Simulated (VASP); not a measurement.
# Cu3Sb (Pm-3m) in VASP: notebook, part 2 of 2

VASP 6.6.1. Earlier steps stand in the parts before.

## Step 3: Single point, PBEsol+D3(BJ)

This run uses another cell than the first one, of 14.80 Å³/atom.

The input, INCAR:

```
ALGO     = Normal         # electronic algorithm
EDIFF    = 1E-6           # SCF threshold, eV
ENCUT    = 520            # plane-wave cutoff, eV
GGA      = PS             # functional
ISIF     = 2              # what is computed and relaxed
ISMEAR   = 1              # smearing method
IVDW     = 12             # dispersion correction
LASPH    = True           # aspherical terms in the spheres
LCHARG   = False          # write CHGCAR
LREAL    = False          # projectors in reciprocal space
LWAVE    = False          # write WAVECAR
NBANDS   = 27             # bands
NELM     = 100            # most SCF steps
PREC     = Accurate       # precision mode
SIGMA    = 0.15           # smearing width, eV
```

The input, KPOINTS:

```
k-points
0
Gamma
  6 6 6
```

The input, POSCAR:

```
Cu3Sb
1.0
    3.8973400000      0.0000000000      0.0000000000
    0.0000000000      3.8973400000      0.0000000000
    0.0000000000      0.0000000000      3.8973400000
Cu Sb
3 1
Direct
    0.5000000000      0.5000000000      0.0000000000
    0.5000000000      0.0000000000      0.5000000000
    0.0000000000      0.5000000000      0.5000000000
    0.0000000000      0.0000000000      0.0000000000
```

Potentials or basis: VASP PAW PBE potentials, release 64 (Cu, Sb).

The run is started by

```console
$ cat potpaw_PBE.64/Cu/POTCAR potpaw_PBE.64/Sb/POTCAR > POTCAR
$ mpirun -np 1 vasp_std > vasp.out
```

It took 21 s on 1 thread of Intel Xeon Platinum 8488C (Sapphire Rapids), shared host; peak memory 0.19 GiB.

The run converged. Its results:

```
Free energy                : -19.2724 eV
Pressure                   : -10.1 GPa
Band gap on the k mesh     : zero (bands 19 and 20 overlap by 2.33 eV)
Dispersion energy per atom : -0.526 eV
```

Levels at points of the mesh, in eV from the Fermi level:
| k point | band 17 | band 18 | band 19 | band 20 | band 21 | band 22 |
| --- | --- | --- | --- | --- | --- | --- |
| (0.00, 0.00, 0.00) | -2.15 | -2.15 | -2.15 | 0.42 | 3.17 | 3.17 |
| (0.50, 0.00, 0.00) | -2.15 | 0.84 | 0.84 | 1.45 | 3.14 | 3.14 |
| (0.50, 0.50, 0.00) | -2.66 | -1.75 | -1.75 | 2.52 | 3.78 | 5.44 |
| (0.50, 0.50, 0.50) | -2.28 | -2.28 | -1.91 | -1.47 | 0.79 | 0.79 |

Caveat: three body term missing; the cell stands under tension; the PAW data sets were made with another functional, which shifts forces and pressure a little; spin-orbit coupling is left out, which moves the levels of the heavy elements.

## Step 4: Single point, PBEsol+D3(BJ)

This run uses another cell than the first one, of 15.39 Å³/atom.

The input, INCAR:

```
SYSTEM = Cu3Sb
  ALGO = Normal
  EDIFF = 1E-7
  ENCUT = 520
  GGA = PS
  ISIF = 2
  ISMEAR = 1
  IVDW = 12
  LASPH = .TRUE.
  LCHARG = .FALSE.
  LREAL = .FALSE.
  LWAVE = .FALSE.
  NBANDS = 27
  NELM = 100
  PREC = Accurate
  SIGMA = 0.15
```

The input, KPOINTS:

```
k-points
0
G
  6 6 6
  0 0 0
```

The input, POSCAR:

```
Cu3Sb
1.0
    3.9486266709      0.0000000000      0.0000000000
    0.0000000000      3.9486266709      0.0000000000
    0.0000000000      0.0000000000      3.9486266709
Cu Sb
3 1
Direct
    0.5000000000      0.5000000000      0.0000000000
    0.5000000000      0.0000000000      0.5000000000
    0.0000000000      0.5000000000      0.5000000000
    0.0000000000      0.0000000000      0.0000000000
```

The run is started by

```console
$ cat potpaw_PBE.64/Cu/POTCAR potpaw_PBE.64/Sb/POTCAR > POTCAR
$ mpirun -np 1 vasp_std > vasp.out
```

Run time: 25 s. Hardware: 1 thread of Intel Xeon Platinum 8488C (Sapphire Rapids), shared host; peak memory 0.19 GiB.

The run converged. Its results:

```
Free energy                : -19.0939 eV
Pressure                   : -13.7 GPa
Band gap on the k mesh     : zero (bands 19 and 20 overlap by 2.24 eV)
Dispersion energy per atom : -0.506 eV
```

Levels at points of the mesh, in eV from the Fermi level:
| k point | band 17 | band 18 | band 19 | band 20 | band 21 | band 22 |
| --- | --- | --- | --- | --- | --- | --- |
| (0.00, 0.00, 0.00) | -2.05 | -2.05 | -2.05 | 0.24 | 3.10 | 3.10 |
| (0.50, 0.00, 0.00) | -2.05 | 0.82 | 0.82 | 1.28 | 3.16 | 3.16 |
| (0.50, 0.50, 0.00) | -2.54 | -1.68 | -1.68 | 2.41 | 3.68 | 5.39 |
| (0.50, 0.50, 0.50) | -2.17 | -2.17 | -1.89 | -1.29 | 0.76 | 0.76 |

Caveat: three body term missing; the cell stands under tension; the PAW data sets were made with another functional, which shifts forces and pressure a little; spin-orbit coupling is left out, which moves the levels of the heavy elements.

## Step 5: Single point, PBEsol+D3(BJ)

This run uses another cell than the first one, of 15.98 Å³/atom.

The input, INCAR:

```
SYSTEM = Cu3Sb
PREC     = Accurate       ! precision mode
ENCUT    = 520            ! plane-wave cutoff, eV
EDIFF    = 1E-7           ! SCF threshold, eV
ISMEAR   = 1              ! smearing method
SIGMA    = 0.15           ! smearing width, eV
LREAL    = .False.        ! projectors in reciprocal space
LASPH    = .True.         ! aspherical terms in the spheres
NELM     = 80             ! most SCF steps
ALGO     = Normal         ! electronic algorithm
ISIF     = 2              ! what is computed and relaxed
LWAVE    = .False.        ! write WAVECAR
LCHARG   = .False.        ! write CHGCAR
GGA      = PS             ! functional
IVDW     = 12             ! dispersion correction
NBANDS   = 27             ! bands
```

The input, KPOINTS:

```
regular mesh
0
Gamma
  6 6 6
  0 0 0
```

The input, POSCAR:

```
Cu3Sb
1.0
    3.9986145936      0.0000000000      0.0000000000
    0.0000000000      3.9986145936      0.0000000000
    0.0000000000      0.0000000000      3.9986145936
Cu Sb
3 1
Direct
    0.5000000000      0.5000000000      0.0000000000
    0.5000000000      0.0000000000      0.5000000000
    0.0000000000      0.5000000000      0.5000000000
    0.0000000000      0.0000000000      0.0000000000
```

The run is started by

```console
$ cat potpaw_PBE.64/Cu/POTCAR potpaw_PBE.64/Sb/POTCAR > POTCAR
$ mpirun -np 1 vasp_std > vasp.out
```

It took 25 s on 1 thread of Intel Xeon Platinum 8488C (Sapphire Rapids), shared host; peak memory 0.19 GiB.

It converged, with:

```yaml
Free_energy: -18.8739 eV
Pressure: -16.1 GPa
Band_gap_on_the_k_mesh: zero (bands 19 and 20 overlap by 2.26 eV)
Dispersion_energy_per_atom: -0.487 eV
```

Levels at points of the mesh, in eV from the Fermi level:
```
           k point  band 15  band 16  band 17  band 18  band 19  band 20  band 21  band 22  band 23  band 24
(0.00, 0.00, 0.00)    -2.08    -2.08    -1.97    -1.97    -1.97     0.06     3.02     3.02     7.00     7.00
(0.50, 0.00, 0.00)    -2.55    -2.27    -1.97     0.79     0.79     1.13     3.16     3.16     3.98     4.03
(0.50, 0.50, 0.00)    -2.56    -2.47    -2.43    -1.62    -1.62     2.29     3.58     5.33     5.33     5.69
(0.50, 0.50, 0.50)    -2.58    -2.08    -2.08    -2.08    -1.88    -1.13     0.72     0.72     0.72    12.23
```

Caveat: three body term missing; the cell stands under tension; the PAW data sets were made with another functional, which shifts forces and pressure a little; spin-orbit coupling is left out, which moves the levels of the heavy elements.

## Step 6: Single point, PBEsol+D3(BJ)

This run uses another cell than the first one, of 16.58 Å³/atom.

The input, INCAR:

```
PREC = Accurate ; ENCUT = 520
EDIFF = 1E-6 ; ISMEAR = 1
SIGMA = 0.15 ; LREAL = F
LASPH = T ; NELM = 80
ALGO = Normal ; ISIF = 2
LWAVE = F ; LCHARG = F
GGA = PS ; IVDW = 12
NBANDS = 27
```

The input, KPOINTS:

```
regular mesh
0
Gamma
  6 6 6
```

The input, POSCAR:

```
Cu3Sb
1.0
    4.0473829926      0.0000000000      0.0000000000
    0.0000000000      4.0473829926      0.0000000000
    0.0000000000      0.0000000000      4.0473829926
Cu Sb
3 1
Direct
    0.5000000000      0.5000000000      0.0000000000
    0.5000000000      0.0000000000      0.5000000000
    0.0000000000      0.5000000000      0.5000000000
    0.0000000000      0.0000000000      0.0000000000
```

Potentials or basis: VASP PAW PBE potentials, release 64 (Cu, Sb).

The run is started by

```console
$ cat potpaw_PBE.64/Cu/POTCAR potpaw_PBE.64/Sb/POTCAR > POTCAR
$ mpirun -np 1 vasp_std > vasp.out
```

Wall time 25 s (1 thread of Intel Xeon Platinum 8488C (Sapphire Rapids), shared host); peak memory 0.19 GiB.

Results (log left out):

```
Free energy                : -18.6233 eV
Pressure                   : -17.8 GPa
Band gap on the k mesh     : zero (bands 19 and 20 overlap by 2.28 eV)
Dispersion energy per atom : -0.469 eV
```

Levels at points of the mesh, in eV from the Fermi level:
| k point | band 17 | band 18 | band 19 | band 20 | band 21 | band 22 |
| --- | --- | --- | --- | --- | --- | --- |
| (0.00, 0.00, 0.00) | -1.90 | -1.90 | -1.90 | -0.10 | 2.93 | 2.93 |
| (0.50, 0.00, 0.00) | -1.90 | 0.76 | 0.76 | 0.98 | 3.17 | 3.17 |
| (0.50, 0.50, 0.00) | -2.34 | -1.57 | -1.57 | 2.18 | 3.49 | 5.27 |
| (0.50, 0.50, 0.50) | -2.01 | -2.01 | -1.87 | -0.99 | 0.69 | 0.69 |

Caveat: three body term missing; the cell stands under tension; the PAW data sets were made with another functional, which shifts forces and pressure a little; spin-orbit coupling is left out, which moves the levels of the heavy elements.

## Step 7: The runs side by side

| cell | gap on the mesh (eV) | pressure (GPa) |
| --- | --- | --- |
| a = 3.845 Å, 4 atoms | none | -6.0 |
| a = 3.897 Å, 4 atoms | none | -10.1 |
| a = 3.949 Å, 4 atoms | none | -13.7 |
| a = 3.999 Å, 4 atoms | none | -16.1 |
| a = 4.047 Å, 4 atoms | none | -17.8 |

Alike in all rows: task single point; level PBEsol+D3(BJ); potentials or basis VASP PAW PBE potentials, release 64 (Cu, Sb); no spin polarisation; k mesh 6 × 6 × 6; cutoff (eV) 520; smearing methfessel-paxton 0.15 eV.

Caveats: three body term missing; the cell stands under tension; the PAW data sets were made with another functional, which shifts forces and pressure a little; spin-orbit coupling is left out, which moves the levels of the heavy elements.

Total energies depend on the potentials used, so only differences within one code and one set of settings carry meaning.
